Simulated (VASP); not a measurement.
**A VASP 6.6.1 single-point calculation on TlF**

INCAR

```
IBRION = -1
NELM = 55
ISIF = 2
ISMEAR = -1
PREC = Accurate
NSW = 0
EDIFF = 1E-7
BMIX = 0.5
LASPH = .FALSE.
NBANDS = 17
ENCUT = 520
LWAVE = .FALSE.
LREAL = .FALSE.
SIGMA = 0.02
GGA = PE
LCHARG = .FALSE.
```

KPOINTS

```
KPOINTS created by Atomic Simulation Environment
0
Gamma
8 8 8
0 0 0
```

POSCAR

```
Tl F
 1.0000000000000000
     0.0000000000000000    2.7563748141000000    2.8794897487000002
     2.7560686215999999    0.0000000000000000    2.8794897487000002
     2.7560686215999999    2.7563748141000000    0.0000000000000000
 Tl  F
   1   1
Cartesian
  0.0000000000000000  0.0000000000000000  0.0000000000000000
  2.7560686215999999  2.7563748141000000  2.8794897487000002
```

The recommended PBE PAW datasets give the neutral cell 20 valence electrons.

Command

```
mpirun -np 1 vasp_std
```

OSZICAR

```
N       E                     dE             d eps       ncg     rms          rms(c)
DAV:   1     0.101938700079E+03    0.10194E+03   -0.11007E+04  3350   0.109E+03
DAV:   2    -0.586912273957E+01   -0.10781E+03   -0.10450E+03  3721   0.263E+02
DAV:   3    -0.873683733997E+01   -0.28677E+01   -0.28615E+01  3920   0.400E+01
DAV:   4    -0.875002482200E+01   -0.13187E-01   -0.13187E-01  4164   0.303E+00
DAV:   5    -0.875013919784E+01   -0.11438E-03   -0.11437E-03  4008   0.278E-01    0.627E+00
DAV:   6    -0.752087305635E+01    0.12293E+01   -0.59884E+00  3315   0.205E+01    0.386E+00
DAV:   7    -0.745282919234E+01    0.68044E-01   -0.60822E-01  3396   0.483E+00    0.154E+00
DAV:   8    -0.743913824986E+01    0.13691E-01   -0.88514E-02  3370   0.251E+00    0.331E-01
DAV:   9    -0.743807033550E+01    0.10679E-02   -0.28226E-03  4006   0.374E-01    0.877E-02
DAV:  10    -0.743828637533E+01   -0.21604E-03   -0.36021E-04  3408   0.141E-01    0.363E-02
DAV:  11    -0.743826426580E+01    0.22110E-04   -0.33791E-05  4052   0.415E-02    0.977E-03
DAV:  12    -0.743826344757E+01    0.81823E-06   -0.32290E-06  3543   0.135E-02    0.205E-03
DAV:  13    -0.743826360676E+01   -0.15919E-06   -0.73599E-07  3493   0.514E-03    0.553E-04
DAV:  14    -0.743826359443E+01    0.12330E-07   -0.33884E-08  2745   0.119E-03
   1 F= -.74382636E+01 E0= -.74382636E+01  d E =-.167318E-12
```

Standard output (part)

```
POSCAR found type information on POSCAR TlF
 POSCAR found :  2 types and       2 ions
 LDA part: xc-table for (Slater+PW92), standard interpolation
 POSCAR, INCAR and KPOINTS ok, starting setup
 WAVECAR not read
 entering main loop
```

From OUTCAR

```
k-points           NKPTS =     95   k-points in BZ     NKDIM =     95   number of bands    NBANDS=     17

   NELECT =      20.0000    total number of electrons

   dimension x,y,z NGX =    30 NGY =   30 NGZ =   30
   dimension x,y,z NGXF=    60 NGYF=   60 NGZF=   60

  energy-cutoff  :      520.00
  volume of cell :       43.75
      direct lattice vectors                 reciprocal lattice vectors
     0.000000000  2.756374814  2.879489749    -0.181417834  0.181397681  0.173641875
     2.756068622  0.000000000  2.879489749     0.181417834 -0.181397681  0.173641875
     2.756068622  2.756374814  0.000000000     0.181417834  0.181397681 -0.173641875

 k-points in reciprocal lattice and weights: KPOINTS created by Atomic Simulation Env
   0.00000000  0.00000000  0.00000000       0.002
   0.12500000  0.00000000  0.00000000       0.016
   0.25000000  0.00000000  0.00000000       0.016
   0.37500000 -0.00000000  0.00000000       0.016
   0.50000000  0.00000000  0.00000000       0.008
   0.12500000  0.12500000  0.00000000       0.004
   0.25000000  0.12500000  0.00000000       0.016
   0.37500000  0.12500000  0.00000000       0.016
   ...

 E-fermi :   2.7702

 k-point     1 :       0.0000    0.0000    0.0000
  band No.  band energies     occupation
      1     -18.6941      2.00000
      2      -7.1929      2.00000
      3      -7.1815      2.00000
      4      -7.1815      2.00000
      5      -7.0966      2.00000
      6      -7.0373      2.00000
      7      -2.5773      2.00000
      8      -0.2297      2.00000
      9      -0.2294      2.00000
     10      -0.1210      2.00000
     11      11.6724      0.00000
     12      12.2386      0.00000
     13      12.2401      0.00000
     14      14.6017      0.00000
     15      15.5035      0.00000
     16      15.5833      0.00000
     17      15.5835      0.00000

 k-point     2 :       0.1250    0.0000    0.0000
  band No.  band energies     occupation
      1     -18.6839      2.00000
      2      -7.1889      2.00000
      3      -7.1775      2.00000
      4      -7.1698      2.00000
      5      -7.1016      2.00000
      6      -7.0517      2.00000
      7      -2.6403      2.00000
      8      -0.1860      2.00000
      9      -0.1315      2.00000
     10       0.0685      2.00000
     11      10.1888      0.00000
     12      11.4009      0.00000
     13      11.7740      0.00000
     14      13.9430      0.00000
     15      15.9781      0.00000
     16      16.0092      0.00000
     17      16.8192      0.00000

 k-point     3 :       0.2500    0.0000    0.0000
  band No.  band energies     occupation
      1     -18.6596      2.00000
      2      -7.2003      2.00000
      3      -7.1866      2.00000
      4      -7.1616      2.00000
      5      -7.0781      2.00000
      6      -7.0657      2.00000
      7      -2.7247      2.00000
      8      -0.0792      2.00000
      9      -0.0582      2.00000
     10       0.7250      2.00000
     11       7.6071      0.00000
     12      10.4541      0.00000
     13      10.9093      0.00000
     14      13.6240      0.00000
     15      16.7419      0.00000
     16      16.8283      0.00000
     17      17.7570      0.00000

 ...

  Total        0.6224102      0.6209484      0.1538972      0.0000000      0.0000000      0.0000000
  in kB       22.7936274     22.7400947      5.6359538      0.0000000      0.0000000      0.0000000
  external PRESSURE =      17.0565586 kB  Pullay stress =       0.0000000 kB

 POSITION                                       TOTAL-FORCE (eV/Angst)
 -----------------------------------------------------------------------------------
      0.00000      0.00000      0.00000         0.000000      0.000000     -0.000000
      2.75607      2.75637      2.87949        -0.000000     -0.000000      0.000000
 -----------------------------------------------------------------------------------
    total drift:                                0.000000      0.000000      0.000000

  FREE ENERGIE OF THE ION-ELECTRON SYSTEM (eV)
  ---------------------------------------------------
  free  energy   TOTEN  =        -7.4382635944 eV

  energy  without entropy=       -7.4382635944  energy(sigma->0) =       -7.43826359
```

It converged. Results: gap between bands v and c on the k mesh 2.08 eV; least direct gap on the k mesh 2.08 eV; pressure 1.7 GPa. Band v is the last that the valence electrons fill when counted band by band, and c is the next.

On sound settings PBE gives a gap of 2.08 eV on its mesh and a pressure of 1.7 GPa for the intended cell.

The run took about 57 s on one core of a shared host (Intel Xeon Platinum 8488C) and held 0.21 GiB at most.
